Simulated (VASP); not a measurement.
# Adsorption of H2Se on the (1 1 1) face of GaSb, part 2 of 3

Does H2Se stick to the (1 1 1) face of GaSb, and does it stay whole? The molecule starts over a hollow site, tilted. The start is a cell from a database of measured crystal structures.

VASP 6.6.1, plane waves and PAW; the level of theory is named at each step.

So far. Step 4 (The free molecule): The run ended after 9 ionic steps, 0.052 eV below its first step, once the forces on the free atoms met EDIFFG = -0.03. Step 4 (The free molecule): Energy at zero smearing: -10.08564 eV.

The database entry behind the starting cell differs from later determinations by our own check (about 0.4 % long), so it need not match the best structure at ambient conditions.

## 5. Relaxing the adsorbed molecule

This step: PBE; plane waves and PAW (Sb, Ga, Se, H) (VASP 6.6.1).

System of this step: Ga8Sb8H2Se. The cell holds 19 atoms: 8 Sb, 8 Ga, 1 Se and 2 H. Its edges and angles: a = 8.652 Å, b = 8.652 Å, c = 24.111 Å, α = 90.0°, β = 90.0°, γ = 120.0°. It derives from GaSb. H2Se (tilted) over a hollow site of the (1 1 1) slab of GaSb, cut from the database cell. Vacuum lies along c.

The molecule is set on the slab as cut, not on the relaxed one, and relaxes with the free layers. ISYM = 0 lifts the symmetry, but a start on a mirror plane can still stay on it.

INCAR reads:

```
SYSTEM = Ga8Sb8H2Se
PREC = Normal
ENCUT = 300
EDIFF = 1E-05
NELM = 120
ISMEAR = 0
SIGMA = 0.05
LREAL = Auto
ALGO = Fast
GGA = PE
NBANDS = 55
LORBIT = 11
LWAVE = .FALSE.
LCHARG = .FALSE.
NCORE = 4
IBRION = 2
NSW = 70
ISIF = 2
EDIFFG = -0.05
POTIM = 0.4
MAXMIX = 40
IDIPOL = 3
LDIPOL = .TRUE.
DIPOL = 0.5 0.5 0.462
ISYM = 0
```

POSCAR reads:

```
Ga8Sb8H2Se
1.0
    8.6521585746      0.0000000000      0.0000000000
   -4.3260792873      7.4929891232      0.0000000000
    0.0000000000      0.0000000000     24.1114861836
Sb Ga Se H
8 8 1 2
Selective dynamics
Direct
    0.5000000000      0.0000000000      0.3392574000  F F F
    0.5000000000      0.5000000000      0.3392574000  F F F
    0.0000000000      0.0000000000      0.3392574000  F F F
    0.0000000000      0.5000000000      0.3392574000  F F F
    0.6666666700      0.8333333300      0.4857530900  T T T
    0.6666666700      0.3333333300      0.4857530900  T T T
    0.1666666700      0.8333333300      0.4857530900  T T T
    0.1666666700      0.3333333300      0.4857530900  T T T
    0.1666666700      0.8333333300      0.3758813200  F F F
    0.1666666700      0.3333333300      0.3758813200  F F F
    0.6666666700      0.8333333300      0.3758813200  F F F
    0.6666666700      0.3333333300      0.3758813200  F F F
    0.3333333300      0.6666666700      0.5223770200  T T T
    0.3333333300      0.1666666700      0.5223770200  T T T
    0.8333333300      0.6666666700      0.5223770200  T T T
    0.8333333300      0.1666666700      0.5223770200  T T T
   -0.0452274800     -0.1470543100      0.6336269000  T T T
   -0.1826577900     -0.1077976900      0.6607426000  T T T
    0.0000000000      0.0000000000      0.5903943900  T T T
```

KPOINTS reads:

```
Automatic mesh
0
Gamma
2 2 1
0 0 0
```

Potentials, in the order of the species: Sb, Ga, Se and H (PBE family, release 64).

Run with:

```
$ mpirun -np 4 vasp_std
```

Elapsed: 8.4 min, on 4 MPI ranks of Intel Xeon 6975P-C (Granite Rapids), shared host; peak memory 1 GiB.

Step by step (22 of 70):

| step | energy less that of the first step (eV) | largest force (eV/Å) |
| --- | --- | --- |
| 1 | 0.0000 | 0.9815 |
| 4 | -0.2218 | 0.2782 |
| 8 | -0.2903 | 0.2581 |
| 11 | -0.3053 | 0.1837 |
| 14 | -0.3197 | 0.1934 |
| 17 | -0.3365 | 0.1408 |
| 21 | -0.3453 | 0.2869 |
| 24 | -0.3497 | 0.3397 |
| 27 | -0.3526 | 0.7031 |
| 31 | -0.3716 | 0.2478 |
| 34 | -0.3893 | 0.2388 |
| 37 | -0.4001 | 0.1123 |
| 40 | -0.4057 | 0.1169 |
| 44 | -0.4175 | 0.2985 |
| 47 | -0.4277 | 0.2046 |
| 50 | -0.4343 | 0.2706 |
| 54 | -0.4377 | 0.2886 |
| 57 | -0.4455 | 0.1399 |
| 60 | -0.4492 | 0.1504 |
| 63 | -0.4503 | 0.1379 |
| 67 | -0.4601 | 0.1460 |
| 70 | -0.4687 | 0.1193 |

The atoms that moved most (Å):

| atom | dx | dy | dz | length |
| --- | --- | --- | --- | --- |
| H18 | 0.109 | -0.709 | 0.044 | 0.719 |
| Ga16 | 0.112 | -0.023 | 0.437 | 0.451 |
| H19 | -0.238 | -0.071 | 0.368 | 0.444 |
| Ga13 | 0.078 | -0.012 | 0.354 | 0.363 |
| Sb6 | 0.212 | 0.043 | 0.255 | 0.334 |
| Sb8 | 0.005 | 0.035 | 0.227 | 0.230 |
| Sb7 | 0.137 | -0.030 | 0.173 | 0.223 |
| Se17 | 0.057 | -0.209 | 0.000 | 0.217 |

The relaxed structure:

```cif
data_structure
_symmetry_space_group_name_H-M 'P 1'
_symmetry_Int_Tables_number 1
_cell_length_a 8.6522
_cell_length_b 8.6522
_cell_length_c 24.1115
_cell_angle_alpha 90.000
_cell_angle_beta 90.000
_cell_angle_gamma 120.000
_cell_volume 1563.16
loop_
_atom_site_label
_atom_site_type_symbol
_atom_site_fract_x
_atom_site_fract_y
_atom_site_fract_z
_atom_site_occupancy
Sb1 Sb 0.50000 0.00000 0.33926 1
Sb2 Sb 0.50000 0.50000 0.33926 1
Sb3 Sb 0.00000 0.00000 0.33926 1
Sb4 Sb 0.00000 0.50000 0.33926 1
Sb5 Sb 0.66405 0.84362 0.49347 1
Sb6 Sb 0.69405 0.33906 0.49632 1
Sb7 Sb 0.18048 0.82937 0.49294 1
Sb8 Sb 0.16952 0.33794 0.49517 1
Ga9 Ga 0.16667 0.83333 0.37588 1
Ga10 Ga 0.16667 0.33333 0.37588 1
Ga11 Ga 0.66667 0.83333 0.37588 1
Ga12 Ga 0.66667 0.33333 0.37588 1
Ga13 Ga 0.34150 0.66501 0.53706 1
Ga14 Ga 0.34985 0.17285 0.51548 1
Ga15 Ga 0.84156 0.68239 0.52360 1
Ga16 Ga 0.84471 0.16360 0.54049 1
Se17 Se 0.94745 0.82501 0.63363 1
H18 H 0.78268 0.79758 0.66257 1
H19 H 0.96777 0.99048 0.60564 1
```

The run used up its steps with a largest force of 0.12 eV/Å at its last finished step, so it is continued.

## 6. Going on with the relaxation

The relaxation goes on from its last finished geometry.

Edit INCAR of step 5 so:

```diff
@@ -19,3 +19,3 @@
 EDIFFG = -0.05
-POTIM = 0.4
+POTIM = 0.25
 MAXMIX = 40
```

POSCAR reads:

```
Ga8Sb8H2Se
1.0
    8.6521585746      0.0000000000      0.0000000000
   -4.3260792873      7.4929891232      0.0000000000
    0.0000000000      0.0000000000     24.1114861836
Sb Ga Se H
8 8 1 2
Selective dynamics
Direct
    0.5000000000      0.0000000000      0.3392574000  F F F
    0.5000000000      0.5000000000      0.3392574000  F F F
    0.0000000000      0.0000000000      0.3392574000  F F F
    0.0000000000      0.5000000000      0.3392574000  F F F
    0.6640547311      0.8436238120      0.4934716980  T T T
    0.6940464650      0.3390643133      0.4963190908  T T T
    0.1804821246      0.8293714320      0.4929443598  T T T
    0.1695226190      0.3379393620      0.4951655925  T T T
    0.1666666700      0.8333333300      0.3758813200  F F F
    0.1666666700      0.3333333300      0.3758813200  F F F
    0.6666666700      0.8333333300      0.3758813200  F F F
    0.6666666700      0.3333333300      0.3758813200  F F F
    0.3414973003      0.6650145846      0.5370645634  T T T
    0.3498500854      0.1728473608      0.5154825751  T T T
    0.8415584121      0.6823947317      0.5236038027  T T T
    0.8447075693      0.1635994069      0.5404939719  T T T
    0.9474452720      0.8250110822      0.6336345812  T T T
    0.7826841493      0.7975769897      0.6625666227  T T T
    0.9677698319      0.9904835245      0.6056431360  T T T
```

KPOINTS is that of step 5.

Run with:

```
$ mpirun -np 4 vasp_std
```

Run time: 6.3 min. Hardware: 4 MPI ranks; peak memory 1 GiB.

The steps of the relaxation (22 of 65):

| step | energy less that of the first step (eV) | largest force (eV/Å) |
| --- | --- | --- |
| 1 | 0.0000 | 0.1197 |
| 4 | -0.0034 | 0.1106 |
| 7 | -0.0058 | 0.0567 |
| 10 | -0.0090 | 0.1025 |
| 13 | -0.0103 | 0.1576 |
| 16 | -0.0175 | 0.1407 |
| 19 | -0.0300 | 0.1923 |
| 22 | -0.0382 | 0.1923 |
| 25 | -0.0471 | 0.3398 |
| 28 | -0.0631 | 0.1787 |
| 31 | -0.0764 | 0.2609 |
| 35 | -0.0941 | 0.2087 |
| 38 | -0.1067 | 0.1212 |
| 41 | -0.1139 | 0.1546 |
| 44 | -0.1233 | 0.1119 |
| 47 | -0.1302 | 0.1614 |
| 50 | -0.1361 | 0.0837 |
| 53 | -0.1377 | 0.0913 |
| 56 | -0.1406 | 0.0834 |
| 59 | -0.1421 | 0.1020 |
| 62 | -0.1442 | 0.1085 |
| 65 | -0.1457 | 0.0429 |

The atoms that moved most (Å):

| atom | dx | dy | dz | length |
| --- | --- | --- | --- | --- |
| H18 | -0.204 | -0.679 | -0.240 | 0.749 |
| H19 | -0.562 | -0.267 | 0.123 | 0.634 |
| Ga13 | 0.068 | -0.102 | -0.488 | 0.504 |
| Ga16 | 0.025 | -0.094 | 0.412 | 0.423 |
| Se17 | -0.264 | -0.275 | -0.093 | 0.392 |
| Sb8 | -0.018 | -0.207 | -0.005 | 0.207 |
| Sb6 | 0.114 | -0.130 | 0.009 | 0.173 |
| Sb5 | 0.104 | 0.039 | -0.082 | 0.138 |

The relaxed structure:

```cif
data_structure
_symmetry_space_group_name_H-M 'P 1'
_symmetry_Int_Tables_number 1
_cell_length_a 8.6522
_cell_length_b 8.6522
_cell_length_c 24.1115
_cell_angle_alpha 90.000
_cell_angle_beta 90.000
_cell_angle_gamma 120.000
_cell_volume 1563.16
loop_
_atom_site_label
_atom_site_type_symbol
_atom_site_fract_x
_atom_site_fract_y
_atom_site_fract_z
_atom_site_occupancy
Sb1 Sb 0.50000 0.00000 0.33926 1
Sb2 Sb 0.50000 0.50000 0.33926 1
Sb3 Sb 0.00000 0.00000 0.33926 1
Sb4 Sb 0.00000 0.50000 0.33926 1
Sb5 Sb 0.67867 0.84888 0.49006 1
Sb6 Sb 0.69851 0.32166 0.49668 1
Sb7 Sb 0.17612 0.82782 0.49202 1
Sb8 Sb 0.15365 0.31037 0.49494 1
Ga9 Ga 0.16667 0.83333 0.37588 1
Ga10 Ga 0.16667 0.33333 0.37588 1
Ga11 Ga 0.66667 0.83333 0.37588 1
Ga12 Ga 0.66667 0.33333 0.37588 1
Ga13 Ga 0.34249 0.65135 0.51681 1
Ga14 Ga 0.35582 0.17085 0.51625 1
Ga15 Ga 0.83352 0.66572 0.52225 1
Ga16 Ga 0.84129 0.15107 0.55758 1
Se17 Se 0.89860 0.78831 0.62980 1
H18 H 0.71378 0.70697 0.65261 1
H19 H 0.88502 0.95481 0.61076 1
```

This step gave:

```yaml
electronic_cycles: 419
electrons: 72
free_energy_toten: -63.6590 eV
energy_at_zero_smearing: -63.6520 eV
fermi_energy: -1.882 eV
metallic: yes
dipole_moment: 0, 0, -0.5300 e·Å
```

The run ended after 65 ionic steps, 0.146 eV below its first step, once the forces on the free atoms met EDIFFG = -0.05.

## 7. Potential and states with the molecule

A static run like the clean slab's shows how the vacuum level shifts, by charge transfer, by any dipole of the adsorbate and by the slab's own rearrangement.

INCAR reads:

```
SYSTEM = Ga8Sb8H2Se
PREC = Normal
ENCUT = 300
EDIFF = 1E-06
NELM = 120
ISMEAR = 0
SIGMA = 0.05
LREAL = Auto
ALGO = Fast
GGA = PE
NBANDS = 78
LORBIT = 11
LWAVE = .FALSE.
LCHARG = .TRUE.
NCORE = 4
IDIPOL = 3
LDIPOL = .TRUE.
DIPOL = 0.5 0.5 0.465
LVHAR = .TRUE.
LVACPOTAV = .TRUE.
NEDOS = 1500
```

POSCAR reads:

```
Ga8Sb8H2Se
1.0
    8.6521585746      0.0000000000      0.0000000000
   -4.3260792873      7.4929891232      0.0000000000
    0.0000000000      0.0000000000     24.1114861836
Sb Ga Se H
8 8 1 2
Direct
    0.5000000000      0.0000000000      0.3392574000
    0.5000000000      0.5000000000      0.3392574000
    0.0000000000      0.0000000000      0.3392574000
    0.0000000000      0.5000000000      0.3392574000
    0.6786706768      0.8488758414      0.4900591952
    0.6985086667      0.3216572699      0.4966815524
    0.1761185579      0.8278167467      0.4920198756
    0.1536460475      0.3103664197      0.4949378151
    0.1666666700      0.8333333300      0.3758813200
    0.1666666700      0.3333333300      0.3758813200
    0.6666666700      0.8333333300      0.3758813200
    0.6666666700      0.3333333300      0.3758813200
    0.3424852392      0.6513541639      0.5168110960
    0.3558237090      0.1708535227      0.5162451819
    0.8335207843      0.6657206015      0.5222501231
    0.8412914470      0.1510654083      0.5575804942
    0.8985957341      0.7883083280      0.6297969235
    0.7137827372      0.7069655553      0.6526096176
    0.8850179556      0.9548093315      0.6107613351
```

KPOINTS is that of step 6.

Run with:

```
$ mpirun -np 4 vasp_std
```

The job ended after 35 s (4 MPI ranks; peak memory 0.96 GiB; 2.3 min of CPU time).

Numbers from this step:

| Property | Result |
| --- | --- |
| electronic cycles | 25 |
| Fermi energy | -1.875 eV |
| DOS at the Fermi level | 11.49 states/eV/cell |
| dipole moment | 0, 0, -0.5296 e·Å |
| vacuum levels | 1.826, 3.304 eV |
| work functions of the upper and lower face | 3.701, 5.179 eV |

The density of states has structure finer than the step of the table below, so its rows give means over 1 eV, whole bins alone (the curve runs from -12.0 to 7.82 eV). Peaks (eV: height): total -9.3: 39.8, -8.5: 37.5, -0.6: 32.4, 5.0: 35.8; Sb s -10.1: 7.71, -9.3: 18.0, -8.5: 19.7; Sb p -2.4: 5.58, -1.2: 5.62, -0.6: 9.51, -0.2: 4.86; Ga s -9.3: 5.84, -6.3: 4.48, -6.0: 6.44, -5.4: 7.21; Ga p -2.4: 5.47, -0.6: 6.79, 4.9: 5.00, 5.8: 5.09.

Means over bins of 0.080 eV. The density of states by energy, zero at the Fermi level; means over each step; values in states/eV/cell:

| energy (eV) | total | Sb s | Sb p | Ga s | Ga p | Se p | H s |
| --- | --- | --- | --- | --- | --- | --- | --- |
| -11 | 0.497 | 0.192 | 8.5e-4 | 0.111 | 0.00325 | 4.3e-4 | 2.6e-4 |
| -10 | 3.49 | 1.43 | 0.0194 | 0.676 | 0.0723 | 0.00305 | 0.00183 |
| -9 | 10.9 | 5.31 | 0.0705 | 1.17 | 0.527 | 0.00606 | 0.00377 |
| -8 | 1.06 | 0.556 | 0.00652 | 0.0625 | 0.0647 | 2.8e-4 | 1.8e-4 |
| -7 | 2.21 | 0.0398 | 0.0347 | 0.202 | 0.0269 | 0.556 | 0.458 |
| -6 | 7.49 | 0.310 | 0.634 | 2.93 | 0.199 | 0.509 | 0.240 |
| -5 | 6.66 | 0.584 | 0.612 | 2.29 | 0.295 | 0.372 | 0.114 |
| -4 | 3.08 | 0.454 | 0.347 | 0.932 | 0.212 | 0.0803 | 0.00215 |
| -3 | 5.94 | 0.0746 | 1.09 | 0.179 | 1.05 | 0.529 | 0.00421 |
| -2 | 11.5 | 0.101 | 2.68 | 0.280 | 2.37 | 0.162 | 0.00843 |
| -1 | 11.8 | 0.137 | 3.22 | 0.277 | 2.45 | 0.0699 | 0.00529 |
| 0 | 7.08 | 0.0925 | 2.06 | 0.157 | 0.991 | 0.0609 | 0.0118 |
| 1 | 5.90 | 0.203 | 0.792 | 0.615 | 1.02 | 0.0440 | 0.00910 |
| 2 | 12.1 | 0.411 | 1.10 | 1.12 | 1.44 | 0.382 | 0.234 |
| 3 | 7.17 | 0.182 | 0.579 | 0.397 | 1.24 | 0.150 | 0.110 |
| 4 | 13.9 | 0.202 | 1.28 | 0.468 | 1.96 | 0.105 | 0.0782 |
| 5 | 26.6 | 0.433 | 1.90 | 0.402 | 3.78 | 0.0946 | 0.0538 |
| 6 | 15.0 | 0.194 | 0.990 | 0.120 | 2.14 | 0.0726 | 0.0327 |
| 7 | 1.06 | 0.00694 | 0.0839 | 0.00988 | 0.108 | 0.00518 | 0.00208 |

Zero at the Fermi level. Table of planar average of the electrostatic potential by height:

height (Å), planar average of the electrostatic potential (eV) and a bar from the least value:
```
      0.0        5.2 ##############################
      0.5        5.2 ##############################
      1.0        5.2 ##############################
      1.5        5.2 ##############################
      2.0        5.2 ##############################
      2.5        5.2 ##############################
      3.0        5.2 ##############################
      3.5        5.2 ##############################
      4.0        5.2 ##############################
      4.5        5.2 ##############################
      5.0        5.2 ##############################
      5.5        5.1 ##############################
      6.0        5.0 ##############################
      6.5        4.6 #############################
      7.0        3.3 ###########################
      7.5       -2.3 ##################
      8.0      -10.5 ####
      8.5      -11.8 ##
      9.0       -3.4 ################
      9.5       -0.7 ####################
     10.0        2.1 #########################
     10.5        3.1 ##########################
     11.0        0.2 ######################
     11.5       -8.5 #######
     12.0      -12.9 
     12.5       -6.8 ##########
     13.0       -1.9 ##################
     13.5        1.3 ########################
     14.0        2.2 #########################
     14.5        2.0 #########################
     15.0        1.2 #######################
     15.5        1.4 ########################
     16.0        2.7 ##########################
     16.5        3.5 ###########################
     17.0        3.7 ###########################
     17.5        3.7 ############################
     18.0        3.7 ############################
     18.5        3.7 ############################
     19.0        3.7 ############################
     19.5        3.7 ############################
     20.0        3.7 ############################
     20.5        3.7 ############################
     21.0        3.7 ############################
     21.5        3.7 ############################
     22.0        3.7 ############################
     22.5        3.7 ############################
     23.0        3.9 ############################
     23.5        5.0 ##############################
     24.0        5.2 ##############################
```

Density of states in the PAW spheres, an atom over height of the layer and energy from the Fermi level.

Ten even steps from '0' (0.00 states/eV) to '9' (1.15 states/eV), each cell a mean:
```
000000000000
422111104000
633222222000
431112212000
334444335000
001211110000
134442222020
462231113010
113323331000
001121140080
000000011020
131111212010
000000000000
011113212020
011111223020
151112222171
141114513041
001115473151
000000020131
000000001394
000000000000
000000000000
```
Columns: height of the layer (Å) from 8.2 to 15.7 (not evenly spaced); rows upwards: energy from the Fermi level (eV) from -7.9 to 0.5.

Force by atom:

| atom | x (eV/Å) | y (eV/Å) | z (eV/Å) | size |
| --- | --- | --- | --- | --- |
| Sb1 | -0.026 | 0.013 | -0.506 | 0.507 |
| Sb2 | 0.072 | -0.033 | -0.343 | 0.352 |
| Sb3 | 0.056 | 0.015 | -0.500 | 0.504 |
| Sb4 | 0.064 | 0.021 | -0.476 | 0.480 |
| Sb5 | -0.004 | -0.011 | -0.024 | 0.027 |
| Sb6 | -0.035 | -0.011 | -0.002 | 0.036 |
| Sb7 | -0.015 | 0.005 | 0.022 | 0.028 |
| Sb8 | -0.041 | 0.008 | 0.011 | 0.043 |
| Ga9 | 0.034 | 0.018 | 0.427 | 0.429 |
| Ga10 | -0.038 | -0.028 | 0.497 | 0.499 |
| Ga11 | -0.081 | 0.046 | 0.379 | 0.390 |
| Ga12 | 0.002 | -0.040 | 0.580 | 0.581 |
| Ga13 | 0.013 | 0.014 | -0.030 | 0.035 |
| Ga14 | 0.020 | 0.006 | -0.005 | 0.021 |
| Ga15 | -0.013 | 0.025 | 0.005 | 0.028 |
| Ga16 | 0.028 | -0.026 | -0.007 | 0.039 |
| Se17 | -0.011 | -0.026 | 0.013 | 0.031 |
| H18 | 0.006 | 0.027 | -0.031 | 0.042 |
| H19 | -0.030 | -0.023 | -0.009 | 0.039 |

Valence density in the ca plane at fractional y = 0.310, with atoms of Sb and Ga within 0.2 Å of it. It is the smooth field of the valence electrons, not physical close to the nuclei.

Ten even steps from '0' (-0.24 e/Å³) to '9' (0.38 e/Å³), each cell a mean:
```
34445566554444455566555444333333333333333333
34445565544444445555655444333333333333333333
34445565554444455666655444333333333333333333
34445566554444567877654444333333333333333333
33444566665556799998654443333333333333333333
33444567776667986798654433333333333333333333
33444566667678960288654433333333333333333333
33444566456778972388644433333333333333333333
33444566556667998897544333333333333333333333
33444567776656789987544333333333333333333333
33444567765545567876544333333333333333333333
33444566655444456776544333333333333333333333
34445565554444456666544333333333333333333333
34445565544444456666544333333333333333333333
34445566554444456766544333333333333333333333
33444566655444567876544333333333333333333333
33444567766555789986544333333333333333333333
33444567766667998897544333333333333333333333
33444566556778961488644433333333333333333333
33444566456779950288644433333333333333333333
33444567667668986798654433333333333333333333
33444567776556899997654443333333333333333333
33444566665445567776654443333333333333333333
```
Columns run along c (16.0 Å, from fractional 0.25 to 0.92 of the cell), rows up along a (8.7 Å). Atoms in or near the plane, at fractional coordinates: Sb at (0.50, 0.70), Sb at (0.49, 0.15), Ga at (0.38, 0.17), Ga at (0.38, 0.67).

(Part 2 of 3 ends here.)

[Lines on the potential files, build, host, timing and source positions are cut from VASP's logs without a mark.]

[Logs are printed without paths, hosts, clocks, repeated set-up lines and the standing remarks that a program may print on its own settings, such as how far it seeks lower states.]

[Hosts, paths, dates, database ids (printed as entryN), source tags and the programs' standing remarks are cut or masked in the printed files.]

[Runs that stopped without an error message from VASP are left out.]

[In band tables of VASP the shares of atoms and orbitals are scaled to a sum of 1 inside the atoms' spheres.]

[VASP counts the dipole in electrons times Å, so a positive number points the physical dipole along −c.]
